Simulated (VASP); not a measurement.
# TaAl3 (mp) (I4/mmm) in VASP: notebook

The runs below take TaAl3 (mp) through relaxation of cell and atoms, single point, with PBEsol.

Program: VASP 6.6.1. These are calculated values, not measurements. Logs are shortened: lines on timing, memory, paths and dates and some standing lists are left out, and cuts for length are marked.

## Step 1: The structure

Symmetry: I4/mmm, No. 139, tetragonal system. Conventional cell: a = 3.841 Å, b = 3.841 Å, c = 8.540 Å, α = 90.00°, β = 90.00°, γ = 90.00°. Ta (site symmetry 4/mmm) has 12 Al at 2.72 to 2.87 Å as nearest neighbours. Al (site symmetry 4/mmm) has 4 Ta at 2.72 Å and 8 Al at 2.87 Å as nearest neighbours. Al (site symmetry -4m2) is surrounded by 8 Al at 2.72 to 2.87 Å and 4 Ta at 2.87 Å.

## Step 2: Relaxation of cell and atoms, PBEsol

File INCAR:

```
ALGO = Normal
EDIFF = 1E-6
EDIFFG = -0.002
ENCUT = 600
GGA = PS
IBRION = 2
ISIF = 3
ISMEAR = 1
LASPH = True
LCHARG = False
LREAL = False
LWAVE = False
NELM = 100
NSW = 100
PREC = Accurate
SIGMA = 0.2
```

File KPOINTS:

```
k-points
0
Gamma
  16 16 16
```

File POSCAR:

```
TaAl3
1.0
   -1.9206000000      1.9206000000      4.2701000000
    1.9206000000     -1.9206000000      4.2701000000
    1.9206000000      1.9206000000     -4.2701000000
Ta Al
1 3
Direct
    0.5000000000      0.5000000000      0.0000000000
    0.0000000000      0.0000000000      0.0000000000
    0.7500000000      0.2500000000      0.5000000000
    0.2500000000      0.7500000000      0.5000000000
```

Potentials or basis: VASP PAW PBE potentials, release 64 (Ta_pv, Al).

Command:

```
> cat potpaw_PBE.64/Ta_pv/POTCAR potpaw_PBE.64/Al/POTCAR > POTCAR
> mpirun -np 1 vasp_std > vasp.out
```

OUTCAR:

```text
EDIFF = 1E-6
   EDIFFG = -0.002
   ENCUT = 600
   GGA = PS
   IBRION = 2
   ISIF = 3
   ISMEAR = 1
   LASPH = True
   LREAL = False
   NELM = 100
   NSW = 100
   PREC = Accurate

 ion  position               nearest neighbor table
   1  0.500  0.500  0.000-   2 2.72   2 2.72   2 2.72   2 2.72   4 2.87   3 2.87   4 2.87   3 2.87
                             4 2.87   4 2.87   3 2.87   3 2.87
   2  0.000  0.000  0.000-   1 2.72   1 2.72   1 2.72   1 2.72   4 2.87   3 2.87   4 2.87   4 2.87
                             3 2.87   3 2.87   4 2.87   3 2.87
   3  0.750  0.250  0.500-   4 2.72   4 2.72   4 2.72   4 2.72   2 2.87   1 2.87   2 2.87   2 2.87
                             1 2.87   1 2.87   2 2.87   1 2.87
   4  0.250  0.750  0.500-   3 2.72   3 2.72   3 2.72   3 2.72   2 2.87   1 2.87   2 2.87   1 2.87
                             2 2.87   2 2.87   1 2.87   1 2.87

  LATTYP: Found a body centered tetragonal cell.
 ALAT       =     3.8412000000
 C/A-ratio  =     2.2233156305

  Lattice vectors:

 A1 = (  -1.9206000000,   1.9206000000,   4.2701000000)
 A2 = (   1.9206000000,  -1.9206000000,   4.2701000000)
 A3 = (   1.9206000000,   1.9206000000,  -4.2701000000)

Analysis of symmetry for initial positions (statically):
=====================================================================
 Subroutine PRICEL returns:
 Original cell was already a primitive cell.

 Routine SETGRP: Setting up the symmetry group for a
 body centered tetragonal supercell.

 Subroutine GETGRP returns: Found 16 space group operations
 (whereof 16 operations were pure point group operations)
 out of a pool of 16 trial point group operations.

The static configuration has the point symmetry D_4h.

Analysis of symmetry for dynamics (positions and initial velocities):
=====================================================================
 Subroutine PRICEL returns:
 Original cell was already a primitive cell.

 Routine SETGRP: Setting up the symmetry group for a
 body centered tetragonal supercell.

 Subroutine GETGRP returns: Found 16 space group operations
 (whereof 16 operations were pure point group operations)
 out of a pool of 16 trial point group operations.

The dynamic configuration has the point symmetry D_4h.

 Subroutine INISYM returns: Found 16 space group operations
 (whereof 16 operations are pure point group operations),
 and found     1 'primitive' translations

----------------------------------------------------------------------------------------

                                     Primitive cell

  volume of cell :      63.0045

  direct lattice vectors                    reciprocal lattice vectors
    -1.920600000  1.920600000  4.270100000     0.000000000  0.260335312  0.117093277
     1.920600000 -1.920600000  4.270100000     0.260335312  0.000000000  0.117093277
     1.920600000  1.920600000 -4.270100000     0.260335312  0.260335312  0.000000000

  length of vectors
     5.060747250  5.060747250  5.060747250     0.285456319  0.285456319  0.368169729

  position of ions in fractional coordinates (direct lattice)
     0.500000000  0.500000000  0.000000000
     0.000000000  0.000000000  0.000000000
     0.750000000  0.250000000  0.500000000
     0.250000000  0.750000000  0.500000000

  ion indices of the primitive-cell ions
   primitive index   ion index
                 1           1
                 2           2
                 3           3
                 4           4

----------------------------------------------------------------------------------------

 KPOINTS: k-points

Automatic generation of k-mesh.
 Grid dimensions read from file:
 generate k-points for:   16   16   16

 Generating k-lattice:

  Cartesian coordinates                     Fractional coordinates (reciprocal lattice)
     0.000000000  0.016270957  0.007318330     0.062500000  0.000000000  0.000000000
     0.016270957  0.000000000  0.007318330     0.000000000  0.062500000  0.000000000
     0.016270957  0.016270957  0.000000000     0.000000000  0.000000000  0.062500000

  Length of vectors
     0.017841020  0.017841020  0.023010608

  Shift w.r.t. Gamma in fractional coordinates (k-lattice)
     0.000000000  0.000000000  0.000000000

 Subroutine IBZKPT returns following result:
 ===========================================

 Found    349 irreducible k-points:

 Following reciprocal coordinates:
            Coordinates               Weight
  0.000000  0.000000  0.000000      1.000000
  0.062500  0.000000  0.000000      8.000000
  0.125000  0.000000  0.000000      8.000000
  0.187500 -0.000000  0.000000      8.000000
  0.250000  0.000000  0.000000      8.000000
  0.312500  0.000000  0.000000      8.000000
[... 16 lines left out ...]
 -0.125000  0.062500  0.000000     16.000000
 -0.062500  0.062500  0.000000      4.000000
 [... further k-points ...]
   k-points           NKPTS =    349   k-points in BZ     NKDIM =    349   number of bands    NBANDS=     14
   number of dos      NEDOS =    301   number of ions     NIONS =      4
   total plane-waves  NPLWV =  64000
   dimension x,y,z NGX =    40 NGY =   40 NGZ =   40
   dimension x,y,z NGXF=    80 NGYF=   80 NGZF=   80
   ions per type =               1   3
   NGX,Y,Z   is equivalent  to a cutoff of  13.14, 13.14, 13.14 a.u.
   NGXF,Y,Z  is equivalent  to a cutoff of  26.28, 26.28, 26.28 a.u.
 SYSTEM =  unknown system
   PREC   = accura    normal or accurate (medium, high low for compatibility)
   ISTART =      0    job   : 0-new  1-cont  2-samecut
   ICHARG =      2    charge: 1-file 2-atom 10-const
   ISPIN  =      1    spin polarized calculation?
   LNONCOLLINEAR =      F non collinear calculations
   LSORBIT =      F    spin-orbit coupling
   LASPH  =      T    aspherical Exc in radial PAW
   ENCUT  =  600.0 eV  44.10 Ry    6.64 a.u.  10.11 10.11 10.11*2*pi/ulx,y,z
   NELM   =    100;   NELMIN=  2; NELMDL= -5     # of ELM steps
   EDIFF  = 0.1E-05   stopping-criterion for ELM
   LREAL  =      F    real-space projection
   EDIFFG = -.2E-02   stopping-criterion for IOM
   NSW    =    100    number of steps for IOM
   IBRION =      2    ionic relax: 0-MD 1-quasi-New 2-CG
   NFREE  =      1    steps in history (QN), initial steepest desc. (CG)
   ISIF   =      3    stress and relaxation
   ISYM   =      2    0-nonsym 1-usesym 2-fastsym
   POTIM  = 0.5000    time-step for ionic-motion
   TEBEG  =    0.0;   TEEND  =   0.0 temperature during run
   PSTRESS=    0.0 pullay stress
   NELECT =      20.0000    total number of electrons
   NUPDOWN=      -1.0000    fix difference up-down
   EMIN   =  10.00;   EMAX   =-10.00  energy-range for DOS
   EFERMI =   0.00;   METHOD = LEGACY
   ISMEAR =     1;   SIGMA  =   0.20  broadening in eV -4-tet -1-fermi 0-gaus
   EFERMI_NEDOS =   21; number of points for ismear=-14 and -15
   IALGO  =     38    algorithm
   IMIX   =      4    mixing-type and parameters
     AMIX     =   0.40;   BMIX     =  1.00
     AMIX_MAG =   1.60;   BMIX_MAG =  1.00
  volume/ion in A,a.u.               =      15.75       106.29
  Fermi-wavevector in a.u.,A,eV,Ry     =   1.116763  2.110375 16.968625  1.247159
  Thomas-Fermi vector in A             =   2.253379
   LORBIT       =      0    0 simple, 1 ext, 2 COOP (PROOUT), +10 PAW based schemes
   GGA     = PS    functional components
   LHFCALC =     F    Hartree Fock is set to
   AEXX    =    0.0000 exact exchange contribution
   IVDW    =     0    specifies the selected vdW correction
   LEPSILON=     F    determine dielectric tensor
   LRPA    =     F    only Hartree local field effects (RPA)
 conjugate gradient relaxation of ions
 non-spin polarized calculation
 Methfessel and Paxton  Order N= 1 SIGMA  =   0.20
  energy-cutoff  :      600.00
  volume of cell :       63.00
 maximum number of plane-waves:      2122
   NGX = 21   NGY = 21   NGZ = 21

--------------------------------------- Ionic step        1  -------------------------------------------

 number of electron      20.0000000 magnetization

 Free energy of the ion-electron system (eV)
  ---------------------------------------------------
  ext. energy  EPLUGINS =         0.00000000
  ---------------------------------------------------
  free energy    TOTEN  =       -26.09496762 eV

  energy without entropy =      -26.09526887  energy(sigma->0) =      -26.09506804

------------------------ aborting loop because EDIFF is reached ----------------------------------------

  FORCE on cell =-STRESS in cart. coord.  units (eV):
  Direction    XX          YY          ZZ          XY          YZ          ZX
  --------------------------------------------------------------------------------------
  -------------------------------------------------------------------------------------
  Total       -0.4780033     -0.4780033     -0.5969158      0.0000000     -0.0000000      0.0000000
  in kB      -12.1554083    -12.1554083    -15.1793003      0.0000000     -0.0000000      0.0000000
  external PRESSURE =     -13.1633723 kB  Pullay stress =       0.0000000 kB
[... 175 lines left out ...]
  energy  without entropy=      -26.0979156919  energy(sigma->0) =      -26.09771007

--------------------------------------- Ionic step        6  -------------------------------------------

 number of electron      20.0000000 magnetization

 Free energy of the ion-electron system (eV)
  ---------------------------------------------------
  ext. energy  EPLUGINS =         0.00000000
  ---------------------------------------------------
  free energy    TOTEN  =       -26.09760721 eV

  energy without entropy =      -26.09791606  energy(sigma->0) =      -26.09771016

 E-fermi :   8.0827     XC(G=0): -11.2448

 val. band max:        8.0740429604   @ k =  -0.4375   0.4375   0.3750
 cond. band min:       8.0920356967   @ k =  -0.3750   0.3750   0.3750
 fundamental gap:      0.0179927363
 Fermi energy:         8.0827190106

 k-point     1 :       0.0000    0.0000    0.0000
  band No.  band energies     occupation
      1     -26.1394      2.00000
      2     -26.1394      2.00000
      3     -25.9465      2.00000
      4      -2.9037      2.00000
      5       4.0506      2.00000
      6       5.0784      2.00000
      7       5.1753      2.00000
      8       5.8250      2.00000
      9       5.8250      2.00000
     10       8.2340      0.04380
     11       9.3978     -0.00000
     12       9.3978     -0.00000
     13       9.8673     -0.00000
     14      10.0492     -0.00000
[... 375 lines left out ...]
 k-point    24 :      -0.0625    0.0625    0.0000
  band No.  band energies     occupation
      1     -26.1413      2.00000
      2     -26.1410      2.00000
      3     -25.9462      2.00000
      4      -2.8136      2.00000
      5       4.1332      2.00000
      6       4.8562      2.00000
      7       5.1475      2.00000
      8       5.5758      2.00000
      9       6.0629      2.00000
     10       7.7137      2.02553
     11       9.5100     -0.00000
     12       9.5652     -0.00000
     13       9.9631     -0.00000
     14      10.2194     -0.00000

 [... further k-points ...]
[... 5 lines left out ...]
  --------------------------------------------------------------------------------------
  -------------------------------------------------------------------------------------
  Total       -0.0075741     -0.0075741     -0.0076051      0.0000000      0.0000000     -0.0000000
  in kB       -0.1944727     -0.1944727     -0.1952662      0.0000000      0.0000000     -0.0000000
  external PRESSURE =      -0.1947372 kB  Pullay stress =       0.0000000 kB
[... 19 lines left out ...]
  FREE ENERGIE OF THE ION-ELECTRON SYSTEM (eV)
  ---------------------------------------------------
  free  energy   TOTEN  =       -26.0976072122 eV

  energy  without entropy=      -26.0979160648  energy(sigma->0) =      -26.09771016

 reached required accuracy - stopping structural energy minimisation
```

Wall time 14 min (1 thread of Intel Xeon Platinum 8488C (Sapphire Rapids), shared host); peak memory 0.55 GiB.

What came out:

| Property | Result |
| --- | --- |
| Free energy | -26.0976 eV |
| Relaxed volume | 15.60 Å³/atom |
| Relaxed cell | a = 5.042 Å, b = 5.042 Å, c = 5.042 Å, α = 135.34°, β = 135.34°, γ = 65.00° |
| Space group after relaxing (to 0.05 Å) | I4/mmm (No. 139) |
| Energy gained by relaxing | 0.7 meV/atom |
| Ionic steps | 6 |
| Pressure after relaxing | 0.0 GPa |
| Band gap on the k mesh | none (metal or under the smearing width) |

Step by step:
```
step  energy change (eV)  largest force (eV/Å)  pressure (GPa)  volume (Å³)
   1              0.0000                0.0000           -1.32        63.00
   2             -0.0004                0.0000            1.28        61.83
   3             -0.0026                0.0000            0.02        62.38
   4             -0.0026                0.0000            0.00        62.40
   5             -0.0026                0.0000           -0.02        62.40
   6             -0.0026                0.0000           -0.02        62.40
```

Final structure:
```yaml
crystal:
  lattice:
    - [-1.91541, 1.91541, 4.25208]
    - [1.91541, -1.91541, 4.25208]
    - [1.91541, 1.91541, -4.25208]
  atoms:
    - { symbol: Ta, position: [0.50000, 0.50000, 0.00000] }
    - { symbol: Al, position: [0.00000, 0.00000, 0.00000] }
    - { symbol: Al, position: [0.75000, 0.25000, 0.50000] }
    - { symbol: Al, position: [0.25000, 0.75000, 0.50000] }
```

Caveat: the PAW data sets were made with another functional, which shifts forces and pressure a little. Spin-orbit coupling is left out, which matters for the levels of Ta.

## Step 3: Single point, PBEsol

File INCAR:

```
SYSTEM = TaAl3
  PREC = Accurate
  ENCUT = 520
  EDIFF = 1E-6
  ISMEAR = 0
  SIGMA = 0.1
  LREAL = .FALSE.
  LASPH = .TRUE.
  NELM = 100
  ALGO = Normal
  ISIF = 2
  LWAVE = .FALSE.
  LCHARG = .FALSE.
  GGA = PS
  NBANDS = 18
```

File KPOINTS:

```
regular mesh
0
G
  6 6 6
  0 0 0
```

POSCAR is that of step 2.

Potentials or basis: VASP PAW PBE potentials, release 64 (Ta_pv, Al).

Command:

```
> cat potpaw_PBE.64/Ta_pv/POTCAR potpaw_PBE.64/Al/POTCAR > POTCAR
> mpirun -np 1 vasp_std > vasp.out
```

Wall time 39 s (1 thread of Intel Xeon Platinum 8488C (Sapphire Rapids), shared host); peak memory 0.25 GiB.

The run converged. Its results:

```
Free energy            : -26.0960 eV
Pressure               : -1.4 GPa
Band gap on the k mesh : none (metal or under the smearing width)
```

Stress tensor (GPa, compression positive):
```
-1.20  0.00  0.00
 0.00 -1.20  0.00
 0.00  0.00 -1.75
```

Levels at points of the mesh, in eV from the Fermi level:
```csv
k point,band 6,band 7,band 8,band 9,band 10,band 11,band 12,band 13,band 14,band 15
"(0.00, 0.00, 0.00)",-3.07,-2.95,-2.30,-2.30,0.08,1.22,1.22,1.67,1.89,4.26
"(0.50, 0.00, 0.00)",-4.91,-3.36,-2.34,-1.41,-0.39,1.51,1.55,2.48,3.00,3.86
"(0.50, 0.50, 0.00)",-5.42,-4.24,-3.50,-3.14,-2.22,1.01,1.99,2.36,2.67,3.10
"(0.50, 0.50, 0.50)",-3.51,-1.43,-1.43,-1.37,-0.11,-0.11,0.28,2.80,5.21,5.55
```

Caveat: the k mesh is coarse (spacing up to 0.39 Å⁻¹), so the values aren't converged; the PAW data sets were made with another functional, which shifts forces and pressure a little. Spin-orbit coupling is left out, which matters for the levels of Ta.
